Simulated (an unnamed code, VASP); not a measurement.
# NaH in two plane-wave programs, part 2 of 2

Wanted: the spread between two codes on one cell, functional and k mesh. The cell is taken from a series of VASP runs on this material, whose earlier steps may have relaxed, scaled or displaced it; both programs get it as it stands.

VASP 6.6.1 and the unnamed code.

So far: Starting point; the unnamed code: band structure, r2SCAN-EpsX with an exact-exchange share of 0.3.

### Step 3. VASP: band structure, r2SCAN-EpsX with an exact-exchange share of 0.3

Level of this step: r2SCAN-EpsX, exact-exchange share 1/3.333; plane waves and PAW (Na_pv, H) (VASP).

The same cell, functional, mesh and smearing now go to VASP, with its own data sets and cutoff.

Lines of VASP's logs that name or quote its potential files are left out.

The run reads the wave functions of an earlier VASP run, which isn't shown here.

File INCAR:

```
SYSTEM = NaH
PREC = Accurate
ENCUT = 350
EDIFF = 1E-06
NELM = 100
ISMEAR = 0
SIGMA = 0.03
LREAL = .FALSE.
ALGO = Normal
LHFCALC = .TRUE.
AEXX = 0.3
METAGGA = R2SCAN
LASPH = .TRUE.
NBANDS = 10
PRECFOCK = Fast
HFRCUT = -1
LORBIT = 11
LWAVE = .FALSE.
LCHARG = .FALSE.
KPAR = 4
```

File POSCAR:

```
NaH
1.0
    0.0000000000      2.4400000000      2.4400000000
    2.4400000000      0.0000000000      2.4400000000
    2.4400000000      2.4400000000      0.0000000000
Na H
1 1
Direct
    0.0000000000      0.0000000000      0.0000000000
    0.5000000000      0.5000000000      0.5000000000
```

File KPOINTS:

```
Automatic mesh
0
Gamma
5 5 5
0 0 0
```

File KPOINTS_OPT:

```
Line mode
10
Line-mode
Reciprocal
  0.00000000   0.00000000   0.00000000 GAMMA
  0.50000000   0.00000000   0.50000000 X

  0.50000000   0.00000000   0.50000000 X
  0.50000000   0.25000000   0.75000000 W

  0.50000000   0.25000000   0.75000000 W
  0.37500000   0.37500000   0.75000000 K

  0.37500000   0.37500000   0.75000000 K
  0.00000000   0.00000000   0.00000000 GAMMA

  0.00000000   0.00000000   0.00000000 GAMMA
  0.50000000   0.50000000   0.50000000 L

  0.50000000   0.50000000   0.50000000 L
  0.62500000   0.25000000   0.62500000 U

  0.62500000   0.25000000   0.62500000 U
  0.50000000   0.25000000   0.75000000 W

  0.50000000   0.25000000   0.75000000 W
  0.50000000   0.50000000   0.50000000 L

  0.50000000   0.50000000   0.50000000 L
  0.37500000   0.37500000   0.75000000 K

  0.62500000   0.25000000   0.62500000 U
  0.50000000   0.00000000   0.50000000 X
```

PAW data sets: Na_pv and H (PBE family, release 64).

On the command line:

```sh
mpirun -np 4 vasp_std
```

Numbers of over 12 decimals in the logs are rounded to 6 here.

Log:

```text
[banner, memory and clock lines left out]
running    4 mpi-ranks, on    1 nodes
 distrk:  each k-point on    1 cores,    4 groups
 distr:  one band on    1 cores,    1 groups

 POSCAR found type information on POSCAR NaH
 POSCAR found :  2 types and       2 ions
|                                                                             |
|               ----> ADVICE to this user running VASP <----                  |
|                                                                             |
|     You enforced a specific xc type in the INCAR file but a different       |
|     [... a line on the potential file left out ...]
|     I HOPE YOU KNOW WHAT YOU ARE DOING!                                     |
|                                                                             |

 LDA part: xc-table for (None), standard interpolation
 found WAVECAR, reading the header
 POSCAR, INCAR and KPOINTS ok, starting setup
 FFT: planning ... GRIDC
 FFT: planning ... GRID_SOFT
 FFT: planning ... GRID
 HFRCUT set to (new)   9.535430
 reading WAVECAR
 the WAVECAR file was read successfully
 initial charge from wavefunction
 entering main loop
       N       E                     dE             d eps       ncg     rms          rms(c)
DAV:   1    -0.804773329741E+01   -0.80477E+01   -0.10757E+00   200   0.103E+01    0.697E-01
DAV:   2    -0.805155514787E+01   -0.38219E-02   -0.34130E-02   238   0.204E+00    0.474E-01
DAV:   3    -0.804382486321E+01    0.77303E-02   -0.56574E-03   230   0.129E+00    0.254E-01
DAV:   4    -0.804149901750E+01    0.23258E-02   -0.29211E-03   216   0.628E-01    0.117E-01
DAV:   5    -0.804103240838E+01    0.46661E-03   -0.11129E-03   236   0.285E-01    0.515E-02
DAV:   6    -0.804095144348E+01    0.80965E-04   -0.28431E-04   232   0.121E-01    0.256E-02
DAV:   7    -0.804092691162E+01    0.24532E-04   -0.60478E-05   222   0.536E-02    0.162E-02
DAV:   8    -0.804091260293E+01    0.14309E-04   -0.78125E-06   220   0.213E-02    0.106E-02
DAV:   9    -0.804090305201E+01    0.95509E-05   -0.95627E-07   198   0.933E-03    0.697E-03
DAV:  10    -0.804089694338E+01    0.61086E-05   -0.10357E-07   102   0.416E-03    0.439E-03
DAV:  11    -0.804089304782E+01    0.38956E-05   -0.48644E-08   100   0.263E-03    0.273E-03
DAV:  12    -0.804089051075E+01    0.25371E-05   -0.22768E-08   100   0.147E-03    0.170E-03
DAV:  13    -0.804088885462E+01    0.16561E-05   -0.86339E-09   100   0.995E-04    0.106E-03
DAV:  14    -0.804088778825E+01    0.10664E-05   -0.39674E-09   100   0.633E-04    0.665E-04
DAV:  15    -0.804088710173E+01    0.68651E-06   -0.18180E-09   100   0.437E-04
   1 F= -.80408871E+01 E0= -.80408871E+01  d E =-.264109E-33
 Start KPOINTS_OPT (optional k-point list driver)
k-point batch [1-10\100]
       N       E                     dE             ncg
DAV:   1    -0.136030828197E+04   -0.26909E+04      204
DAV:   2    -0.178356908993E+04   -0.42326E+03      204
DAV:   3    -0.179492117227E+04   -0.11352E+02      264
DAV:   4    -0.179504241643E+04   -0.12124E+00      250
DAV:   5    -0.179504376289E+04   -0.13465E-02      260
DAV:   6    -0.179504378320E+04   -0.20309E-04      248
DAV:   7    -0.179504378358E+04   -0.38176E-06      222
[...]
k-point batch [91-100\100]
       N       E                     dE             ncg
DAV:   1    -0.134489189567E+04   -0.40743E+04      218
DAV:   2    -0.174494896581E+04   -0.40006E+03      202
DAV:   3    -0.175388642672E+04   -0.89375E+01      230
DAV:   4    -0.175398466064E+04   -0.98234E-01      240
DAV:   5    -0.175398582832E+04   -0.11677E-02      238
DAV:   6    -0.175398584994E+04   -0.21622E-04      240
DAV:   7    -0.175398585034E+04   -0.39645E-06      176
```

Hardware: 4 MPI ranks of AMD EPYC 7R43 (Zen 3), shared host.

From OUTCAR (step 3):

```text
ion  position               nearest neighbor table
   1  0.000  0.000  0.000-
   2  0.500  0.500  0.500-

  LATTYP: Found a face centered cubic cell.
 ALAT       =     4.8800000000

 Subroutine GETGRP returns: Found 48 space group operations
 (whereof 48 operations were pure point group operations)

The static configuration has the point symmetry O_h .

 Found     10 irreducible k-points:

   k-points           NKPTS =     10   k-points in BZ     NKDIM =    125   number of bands    NBANDS=     10

   dimension x,y,z NGX =    24 NGY =   24 NGZ =   24
   dimension x,y,z NGXF=    48 NGYF=   48 NGZF=   48

   ENCUT  =  350.0 eV  25.72 Ry    5.07 a.u.   5.26  5.26  5.26*2*pi/ulx,y,z

   NELECT =       8.0000    total number of electrons

 k-points in reciprocal lattice and weights: Automatic mesh
   0.00000000  0.00000000  0.00000000       0.008
   0.20000000  0.00000000  0.00000000       0.064
   0.40000000  0.00000000  0.00000000       0.064
   0.20000000  0.20000000  0.00000000       0.048
   0.40000000  0.20000000  0.00000000       0.192
  -0.40000000  0.20000000  0.00000000       0.192
  -0.20000000  0.20000000  0.00000000       0.096
   0.40000000  0.40000000  0.00000000       0.048
  -0.40000000  0.40000000  0.00000000       0.096
  -0.40000000  0.40000000  0.20000000       0.192

  exchange ACFDT corr.  =         0.00000000  see jH, gK, PRB 81, 115126

 average (electrostatic) potential at core
       1 -44.2389       2 -30.1367

 E-fermi :  -2.5797

 k-point     1 :       0.0000    0.0000    0.0000
  band No.  band energies     occupation
      1     -28.2398      2.00000
      2     -28.2395      2.00000
      3     -28.2395      2.00000
      4      -6.6819      2.00000
      5      10.7182      0.00000
      6      15.5859      0.00000
      7      15.5859      0.00000
      8      15.5859      0.00000
      9      16.6755      0.00000
    ...

 k-point     2 :       0.2000    0.0000    0.0000
  band No.  band energies     occupation
      1     -28.2667      2.00000
      2     -28.2429      2.00000
      3     -28.2426      2.00000
      4      -5.9243      2.00000
      5       8.2077      0.00000
      6      11.9858      0.00000
      7      14.3072      0.00000
      8      14.3074      0.00000
      9      17.7839      0.00000
    ...

 k-point     3 :       0.4000    0.0000    0.0000
  band No.  band energies     occupation
      1     -28.3089      2.00000
      2     -28.2476      2.00000
      3     -28.2474      2.00000
      4      -4.1475      2.00000
      5       4.1911      0.00000
      6      10.9392      0.00000
      7      13.4560      0.00000
      8      13.4563      0.00000
      9      16.7867      0.00000
    ...

  energy-cutoff  :      350.00
  volume of cell :       29.05
      direct lattice vectors                 reciprocal lattice vectors
     0.000000000  2.440000000  2.440000000    -0.204918033  0.204918033  0.204918033
     2.440000000  0.000000000  2.440000000     0.204918033 -0.204918033  0.204918033
     2.440000000  2.440000000  0.000000000     0.204918033  0.204918033 -0.204918033

 POSITION                                       TOTAL-FORCE (eV/Angst)
 -----------------------------------------------------------------------------------
      0.00000      0.00000      0.00000         0.000000     -0.000000     -0.000000
      2.44000      2.44000      2.44000        -0.000000      0.000000      0.000000
 -----------------------------------------------------------------------------------
    total drift:                               -0.000000     -0.000000     -0.000000

  FREE ENERGIE OF THE ION-ELECTRON SYSTEM (eV)
  ---------------------------------------------------
  free  energy   TOTEN  =        -8.0408871017 eV

  energy  without entropy=       -8.0408871017  energy(sigma->0) =       -8.04088710

 total charge
# of ion       s       p       d       tot
------------------------------------------
    1        0.050   5.990   0.000   6.040
    2        0.519   0.000   0.000   0.520
--------------------------------------------------
tot          0.569   5.990   0.000   6.559

[... 3 further parts left out ...]
```

The k-mesh is coarse for unscreened exact exchange, which converges slowly with it.

### Step 4. Comparison

Known differences besides the potentials themselves: exact exchange at q = 0 is treated differently, which shows on coarse meshes; VASP keeps PBE cores, the unnamed code makes them for the functional; the data sets hold 10 valence electrons in the unnamed code (default PAW (the set named soft_2) files) and 8 in VASP; the cutoff is 500 eV in the unnamed code and 350 eV in VASP; VASP takes a coarser grid for exact exchange (PRECFOCK = Fast). Total energies have different zeros and are not compared.

Compared:

| quantity | unnamed code | VASP | difference |
| --- | --- | --- | --- |
| gap over the path points (eV) | 6.135 | 6.133 | +0.002 |

Levels at points of the path, from each program's valence-band top (eV; 1 filled, then empty):

```csv
k (reciprocal lattice),unnamed code,VASP
0.000 0.000 0.000,-3.96 13.41 18.38 18.38,-3.96 13.44 18.30 18.30
0.500 0.000 0.500,-0.18 6.94 12.62 13.34,-0.18 6.94 12.57 13.34
0.500 0.222 0.722,-0.01 8.13 8.79 11.13,0.00 8.13 8.79 11.12
0.500 0.250 0.750,0.00 8.44 8.44 11.09,0.00 8.44 8.44 11.08
0.403 0.347 0.750,-0.12 7.74 8.87 13.13,-0.12 7.74 8.87 13.12
0.125 0.125 0.250,-3.18 11.20 13.69 17.00,-3.17 11.20 13.66 16.99
0.278 0.278 0.278,-2.57 9.21 14.12 16.64,-2.57 9.20 14.12 16.60
0.500 0.500 0.500,-0.96 6.13 13.54 16.12,-0.96 6.13 13.55 16.07
0.556 0.389 0.556,-0.70 6.63 11.13 15.16,-0.70 6.63 11.12 15.13
0.583 0.250 0.667,-0.10 7.78 8.88 12.64,-0.11 7.78 8.87 12.63
```

Among the levels compared at these points, filled levels agree within 6 meV and empty ones within 71 meV.

### Step 5. Outcome

```yaml
difference_in_gap_over_the_path_points_band_structure_r2scan_epsx_with_an_exact_exchange_share_of_0p3: 0.0015 eV
```

**Reading.** The difference in gap over the path points is 0.0015 eV (band structure, r2SCAN-EpsX with an exact-exchange share of 0.3), within the 0.08 eV picked in this series as the mark of a large difference. How closely two codes agree says nothing of how well the functional describes the real material.

[Lines on the potential files, build, host, timing and source positions are cut from VASP's logs without a mark.]

[Logs are printed without paths, hosts, clocks, repeated set-up lines and the standing remarks that a program may print on its own settings, such as how far it seeks lower states.]

[Hosts, paths, dates, database ids (printed as entryN), source tags and the programs' standing remarks are cut or masked in the printed files.]
